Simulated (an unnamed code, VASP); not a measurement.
**Cross-check of VSe2 between VASP and the unnamed code**

One calculation is typed for both programs; each brings its own data sets and cutoff. How far apart do they land? The cell is taken from a series of VASP runs on this material, whose earlier steps may have relaxed, scaled or displaced it; both programs get it as it stands.

Method: plane waves, with VASP 6.6.1 beside it; zone-centre phonons at PBE, DFT+U, in the unnamed code.

**1. The structure**

Symmetry: P-3m1, No. 164, trigonal system. Conventional cell: a = 3.506 Å, b = 3.506 Å, c = 6.756 Å, α = 90.00°, β = 90.00°, γ = 120.00°. Nearest to Se lie 3 V at 2.54 Å. Nearest to V lie 6 Se at 2.54 Å. Farther neighbours and most contacts between anions are not listed.

**2. The unnamed code: zone-centre phonons, PBE, DFT+U**

The unnamed code runs on its default PAW (the set named soft_2) files.

Second derivatives magnify differences that forces hide, and they need a tight electronic threshold.

Input file input.yaml:

```yaml
crystal:
  lattice:
    - [3.50562262, 0.0, 0.0]
    - [-1.7528113101, 3.035958245, 0.0]
    - [0.0, 0.0, 6.7557937912]
  atoms:
    - { symbol: Se, position: [0.3333333333, 0.6666666667, 0.2262923415] }
    - { symbol: Se, position: [0.6666666667, 0.3333333333, 0.7737076585] }
    - { symbol: V, position: [0.0, 0.0, 0.0], spin: 2.0 }
hamiltonian:
  xc: pbe
  pseudopotentials: { kind: paw }
  hubbard: { sites: [{ species: V, l: d, u_eff: 3.25 }] }
magnetization:
  spin_polarized: true
kpoints:
  mp_grid: { grid: [12, 12, 6] }
scf:
  occupations: { method: gaussian, width: 0.05 }
phonons:
  method: dfpt
  qpoints: [[0, 0, 0]]
```

Started as:

```
$ dft run input.yaml --threads 4 --pin off --max-ram 9216MiB --backend cpu --events-out ev --progress --plain --runs-dir out
```

Numbers of over 12 decimals in the logs are rounded to 6 here.

The program printed:

```text
Se: projections on atomic orbitals take those of the free atom [Ar] 3d10 4s2 4p4, of charge +0.00 (hamiltonian.pseudopotentials.projection_atoms); the dataset's partial waves leave at most 2.3e-6 of an orbital's norm unspanned inside its sphere
V: projections on atomic orbitals take those of the free atom [Ne] 3s2 3p6 3d3 4s2, of charge +0.00 (hamiltonian.pseudopotentials.projection_atoms); the dataset's partial waves leave at most 5.8e-7 of an orbital's norm unspanned inside its sphere
Engine: dft, aarch64-unknown-linux-gnu
Pseudopotentials: kind: paw
Pseudopotential: Se, paw, valence charge 16, recommended cutoff 420 eV (normal), Se.paw
Pseudopotential: V, paw, valence charge 13, recommended cutoff 420 eV (normal), V.paw
Functional definition: PBE
  parameter kappa = 0.804
  parameter beta = 0.066725
  exchange = pbe_x(kappa = kappa, mu = beta*pi^2/3)
  correlation = pbe_c(beta = beta)
Crystal: 3 atoms, lattice volume = 71.901 Å³
Basis set: ecut = 420 eV, 1373 PW (Γ), exchange–correlation on 48×48×96 points (8 copies of the dense FFT grid, shifted against one another)
Bands: 29, of which v1, the nominal top of the filled ones, is band 23 counted from 1 (22 counted from 0)
Symmetry: 12 space group operations
Space group: P-3m1 (ITA 164), of the structure as read, at distance tolerance 4.2e-5 Å
Magnetic group: BNS 164.85 (UNI 1315), of the structure as read, at distance tolerance 4.2e-5 Å
k-points: 100 of 864
Non-local potential: Se, projectors of the file, l = 0: 2, l = 1: 2, l = 2: 3, l = 3: 1
Non-local potential: V, projectors of the file, l = 0: 3, l = 1: 2, l = 2: 3, l = 3: 1
PAW form: soft (Blöchl's): semilocal exchange-correlation on the pseudo side does not see the compensation charge
PAW one-centre angular grid: Se, 590 points (default); XC on 64 Gauss nodes
PAW one-centre angular grid: V, 590 points (default); XC on 64 Gauss nodes
Initial density: superposition of atomic densities (chi_scale 0.1, normalization cell, long waves kept (reshape's long-wave potential 0.11 eV rms))
Starting moments: Σ|m| = 2 μB on 1 of 3 sites
Initial wavefunctions: pseudopotential atomic-orbital guess
Functional: x = pbe(κ = 0.804, μ = 0.219515), c = pbe(β = 0.066725)
SCF 1 converged in 27 iterations: F = -13849.412793 eV  dr2 = 8.39e-8
  greatest PAW one-centre occupation: 1.000 electrons in one spin orbital (limit 2), on the Se atom at site 1 (counted from 0), in its partial waves of l = 2
Initial density: handed on by an earlier stage of this run
Starting moments: Σ|m| = 2 μB on 1 of 3 sites; this step starts from the density that it was given
Initial wavefunctions: those handed on with the density
SCF 2 converged in 11 iterations: F = -13849.641897 eV  dr2 = 2.35e-8
Symmetry: 4 space group operations
k-points: 242 of 864
Initial density: read from a saved state, or passed on in memory by an earlier SCF of this step, an earlier step, the calling program or the single point that the run made first
Initial wavefunctions: those read from a saved state, or passed on in memory by an earlier step or the calling program
k-points: 242 of 864 (irreducible under 2 space group operations, time reversal used)
Stability of the state it starts from, as read at its close in the collinear treatment: not read negative (Ritz values of 1 − χ₀K, real part plus size of imaginary part, from 0.38 to 0.43, by its mixing steps under the symmetry group of the SCF that read it); nothing settles its magnetic order
iter 1 solved again at ethr=1.36e-7 eV; its pass at ethr=3.10e-3 eV (dr2=6.13e-5 eV) is discarded
SCF iter   1: F=—  HF=-13849.641896 eV  |F-HF|=—  |Δ(HF+E_count)|=         —  Δρ=4.39e-6 (↑4.39e-6 ↓2.74e-6)  dr2=2.19e-8  dr2_m=2.52e-9  M=1.363 μB ∫|m|=2.555 μB  β_m=0.30  ethr=1.36e-7  ⟨swp⟩=3.6  Hψ=87476  notcnv=0
eigensolver tolerance schedule: the retry pair's looser diagonalisation over-reported the residual by 2800.40 of it (diagonalisation noise at 0.14 of the residual, at the tolerance the schedule requests for it); recorded, not acted on — ethr = c·dr2/N_el stays at c = 1.0e-1
preconditioner: auto → none  [metal: Δε(μ)=0.011 eV  Ē_g=8.728 eV  σ=0.050 eV  W_gap=0.12  n_scr=22 (ndim 8)  ℏωp=18.1 eV  f_vac=0.161  D(μ)=1.51/eV (n_scr^D=4)]
SCF iter   2: F=—  HF=-13849.641897 eV  |F-HF|=—  |Δ(HF+E_count)|=   6.45e-7  Δρ=3.96e-6 (↑3.96e-6 ↓2.20e-6)  dr2=2.26e-8  dr2_m=2.20e-9  M=1.363 μB ∫|m|=2.555 μB  β_m=0.38  ethr=4.87e-11  ⟨swp⟩=2.5  Hψ=25632  notcnv=0
SCF iter   3: F=—  HF=-13849.641897 eV  |F-HF|=—  |Δ(HF+E_count)|=   6.28e-9  Δρ=4.82e-6 (↑4.82e-6 ↓1.71e-6)  dr2=5.08e-8  dr2_m=2.13e-9  M=1.363 μB ∫|m|=2.555 μB  β_m=0.33  ethr=4.87e-11  ⟨swp⟩=2.0  Hψ=17232  notcnv=0
SCF iter   4: F=—  HF=-13849.641897 eV  |F-HF|=—  |Δ(HF+E_count)|=  5.89e-10  Δρ=1.21e-6 (↑1.21e-6 ↓7.07e-7)  dr2=2.12e-9  dr2_m=3.65e-10  M=1.363 μB ∫|m|=2.555 μB  β_m=0.35  ethr=4.87e-11  ⟨swp⟩=2.1  Hψ=16882  notcnv=0
SCF iter   5: F=—  HF=-13849.641897 eV  |F-HF|=—  |Δ(HF+E_count)|=   1.08e-9  Δρ=8.40e-7 (↑8.40e-7 ↓3.91e-7)  dr2=1.54e-10  dr2_m=2.10e-10  M=1.363 μB ∫|m|=2.555 μB  β_m=0.61  ethr=4.71e-12  ⟨swp⟩=2.0  Hψ=15887  notcnv=0
SCF iter   6: F=—  HF=-13849.641897 eV  |F-HF|=—  |Δ(HF+E_count)|=   1.13e-9  Δρ=5.05e-7 (↑5.05e-7 ↓1.63e-7)  dr2=1.61e-10  dr2_m=6.73e-11  M=1.363 μB ∫|m|=2.555 μB  β_m=0.67  ethr=1.00e-12  ⟨swp⟩=2.0  Hψ=22262  notcnv=0
SCF iter   7: F=—  HF=-13849.641897 eV  |F-HF|=—  |Δ(HF+E_count)|=  1.11e-10  Δρ=3.17e-7 (↑3.17e-7 ↓7.84e-8)  dr2=8.03e-11  dr2_m=2.47e-11  M=1.363 μB ∫|m|=2.555 μB  β_m=0.84  ethr=1.00e-12  ⟨swp⟩=1.0  Hψ=14037  notcnv=0
SCF iter   8: F=-13849.641897 eV  HF=-13849.641897 eV  |F-HF|=3.64e-12  |Δ(HF+E_count)|=  1.82e-11  Δρ=8.73e-8 (↑8.73e-8 ↓2.79e-8)  dr2=4.97e-12  dr2_m=1.79e-12  M=1.363 μB ∫|m|=2.555 μB  ethr=1.00e-12  ⟨swp⟩=4.0  Hψ=55434  notcnv=0
SCF 3 converged in 8 iterations: F = -13849.641897 eV  dr2 = 4.97e-12
DFPT response loops at Γ: preconditioner auto → none (partly filled bands, converged f_vac=0.161); β = 0.30; Broyden in place of MSR1
SCF converged after 8 iterations
Magnetization: 1.3632 μB (23.1816 up, 21.8184 down)
Absolute magnetization: 2.5287 μB (∫|ρ↑−ρ↓|, with the PAW one-centre terms)
Spin contamination: 0.3375 ħ² per cell (⟨S²⟩ above its minimum at these occupations)
Per-site moments (μB) at R_I (Å): [(-0.206879, 1.046291), (-0.206879, 1.046291), (1.703918, 1.046291)]
Free energy (F): -13849.641897 eV
Harris-Foulkes:  -13849.641897 eV  (|F-HF|=3.64e-12)
Internal energy: -13849.640010 eV  (E = F + TS)
E sigma→0 (E₀):  -13849.640953 eV
Entropy (-TS):   -0.001887 eV (-0.629 meV/atom)
Fermi energy:    7.490203 eV
--- Per-component energies (eV) ---
  E_band       = -1030.136843
  E_kinetic    = 570.530957
  E_local      = -7120.474010  (includes V_loc(G=0)·N_el)
  E_nonlocal   = -1235.339088
  E_hartree    = 3438.483461
  E_xc         = -337.871477
  E_vxc        = -360.255149  (∫ρ·V_xc dr)
  E_hubbard    = 2.375075  (on-site DFT+U / exact-exchange correction)
  E_vhub       = -1.203708  (the Hubbard potential's part of the band-sum identity)
  E_paw        = -4935.974520  (= ΣΔE_a)
  E_vpaw       = 239.638160  (= ΣTr[D̂ρ^β])
  E_aug_tail   = -0.000930  (compensation charges beyond the density's cutoff)
  E_ewald      = -4231.369478
  E_smearing   = -0.001887  (= −TS)
  E_closure    = -0.000000  (closes the sum)
  Σ components = -13849.641897   (vs F -13849.641897, Δ=0.00e0)
--- Band table (eV; the first three rows and the last of 484) ---
  k-point 0 ↑: bands = [... 19 lower, 6.0057, 6.0057, 7.4730, 8.6422, 8.6503, 8.6503, 11.0759, 11.0759, ... 2 higher]
  k-point 1 ↑: bands = [... 19 lower, 6.0057, 6.0057, 7.0809, 8.6394, 8.6394, 8.7756, 11.0930, 11.0930, ... 2 higher]
  k-point 2 ↑: bands = [... 19 lower, 6.0057, 6.0057, 6.3961, 8.6178, 8.6178, 8.9130, 11.1269, 11.1269, ... 2 higher]
  k-point 241 ↓: bands = [... 19 lower, 5.5372, 5.7899, 6.2076, 10.2745, 10.9170, 10.9708, 11.6188, 11.7729, ... 2 higher]
Occupation matrices written to <dir>
--- Phonons (Γ-DFPT): 4 representative perturbations + reference, on 242 of 864 k-points (Σ response iterations 40) ---
  k mesh reduced under 2 symmetry operations, with k and −k counted as one. Each operation leaves every solved perturbation unchanged. A smaller set is not considered because the run has a Hubbard term
  ASR residual: 1.223e-4 → 0.000e0 eV/Å²; symmetrization residual: 3.054e-5 eV/Å²
  ASR residual per site (eV/Å²): 5.18e-5 5.18e-5 1.22e-4
  Γ frequencies (cm⁻¹): 0.00 0.00 0.00 116.35 116.35 176.68 211.73 211.73 258.17
  non-analytic LO–TO correction: not included (Born effective charges unavailable; polar crystals: no LO–TO splitting at Γ)
--- Phonons (arbitrary-q DFPT): 1 explicit q-point ---
  q = [0, 0, 0] (of the zone-centre solve; hermiticity 6.24e-6, symmetrization 1.15e-6): -0.00 -0.00 0.00 116.35 116.35 176.68 211.73 211.73 258.17
  sum rule: each row above includes the acoustic sum rule's correction from the zone centre's row sums; it moved no ω² by more than (0.81 cm⁻¹)²
```

The job ended after 5.6 min (4 threads of Arm Neoverse V1, shared host; peak memory 2.7 GiB; 21 min of CPU time).

Reading the cycles: dr2 is the Hartree energy of the density residual (eV), the measure of convergence; HF is the Harris–Foulkes estimate of the energy, which meets the free energy F at convergence.

[end of part 1 of 2]

[Lines on the potential files, build, host, timing and source positions are cut from VASP's logs without a mark.]

[Logs are printed without paths, hosts, clocks, repeated set-up lines and the standing remarks that a program may print on its own settings, such as how far it seeks lower states.]

[Hosts, paths, dates, database ids (printed as entryN), source tags and the programs' standing remarks are cut or masked in the printed files.]
